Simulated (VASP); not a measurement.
## ZrRe2: electronic free energy of the static lattice less the lowest against volume, fitted and tested on a withheld row

System: ZrRe2, 4 Zr and 8 Re in the cell, space group P6_3/mmc. From the study “ZrRe2 with r2SCAN: from relaxation to properties”.

Method: r2SCAN; plane waves and PAW (Zr_sv, Re) (VASP 6.6.1). Settings shared by all rows: PAW datasets (Zr_sv, Re), PAW release PBE 64, 5×5×3 k-mesh, ENCUT 400 eV, ISMEAR 1, SIGMA 0.2 eV. Spin-orbit coupling is left out, and with elements this heavy it would split and shift bands near the Fermi level. The k-sampling is coarse for a metal, so the Fermi level, pressures and the shape of the cell carry errors. Modes at Γ alone can't show that the crystal is stable at other wave vectors. No search among competing phases was made, and a listed structure need not be the one stable at ambient conditions. All values are for a static lattice at zero temperature.

Each row is one run; the cell is scaled evenly and the fractional positions agree within 0.0002.

Results; the value marked ? is withheld:

| volume (Å³/atom) | electronic free energy of the static lattice less the lowest (meV/atom) |
| --- | --- |
| 16.275 | 60.04 |
| 16.621 | 26.05 |
| 16.968 | 6.53 |
| 17.314 | 0.00 |
| 17.66 | ? |
| 18.006 | 20.97 |
| 18.353 | 46.18 |

Choose a law, fit it, and give the withheld electronic free energy of the static lattice less the lowest (volume = 17.66 Å³/atom).

**Law.** Energy against volume follows the Birch–Murnaghan form, which is a polynomial in the Eulerian strain: third order, a cubic in t = (V/17.314)^(−2/3) − 1. In symbols, E = c0 + c1 t + c2 t² + c3 t³, with electronic free energy of the static lattice less the lowest in meV/atom.

**Fit.** Least squares on 6 rows gives c0 = 0.031887, c1 = 31.873, c2 = 32834.6 and c3 = 5575.21.

| volume (Å³/atom) | t | computed | fit | computed − fit |
| --- | --- | --- | --- | --- |
| 16.275 | 0.04212 | 60.04 | 60.042 | -0.002 |
| 16.621 | 0.027606 | 26.05 | 26.053 | -0.003 |
| 16.968 | 0.013548 | 6.53 | 6.505 | 0.025 |
| 17.314 | 0 | 0.00 | 0.032 | -0.032 |
| 18.006 | -0.025788 | 20.97 | 20.950 | 0.020 |
| 18.353 | -0.038107 | 46.18 | 46.189 | -0.009 |

The slope vanishes at t = -4.85e-4, so the minimum lies at V = 17.314 × (1 + t)^(−3/2) = 17.33 Å³/atom. There B = V d²E/dV² = (4/9)(1 + t)² (d²E/dt²) / V = 270 GPa.

Shape and fractional positions are held, so this modulus can lie above that of a cell free to relax.

**Prediction.** At volume = 17.66 Å³/atom, t = -0.013105, so the law predicts 5.240 meV/atom. The computed value is 5.20 meV/atom, 0.040 below the prediction. The row lies between fitted rows, so this is an interpolation. The miss is 2.1 times the rms residual of the fit, 0.019.

Measured cost of this study's runs, whether or not they are used above (VASP, SCF, r2SCAN, ZrRe2, 12 atoms, k-mesh 5×5×3, cutoff 400 eV): 7 runs, 51 to 61 s each, on 8 MPI ranks of Intel Xeon 6975P-C (Granite Rapids), shared host.

[Hosts, paths, dates, database ids (printed as entryN), source tags and the programs' standing remarks are cut or masked in the printed files.]

[A measured line is paired with the nearest computed mode of its activity, which favours agreement.]

[In band tables of VASP the shares of atoms and orbitals are scaled to a sum of 1 inside the atoms' spheres.]
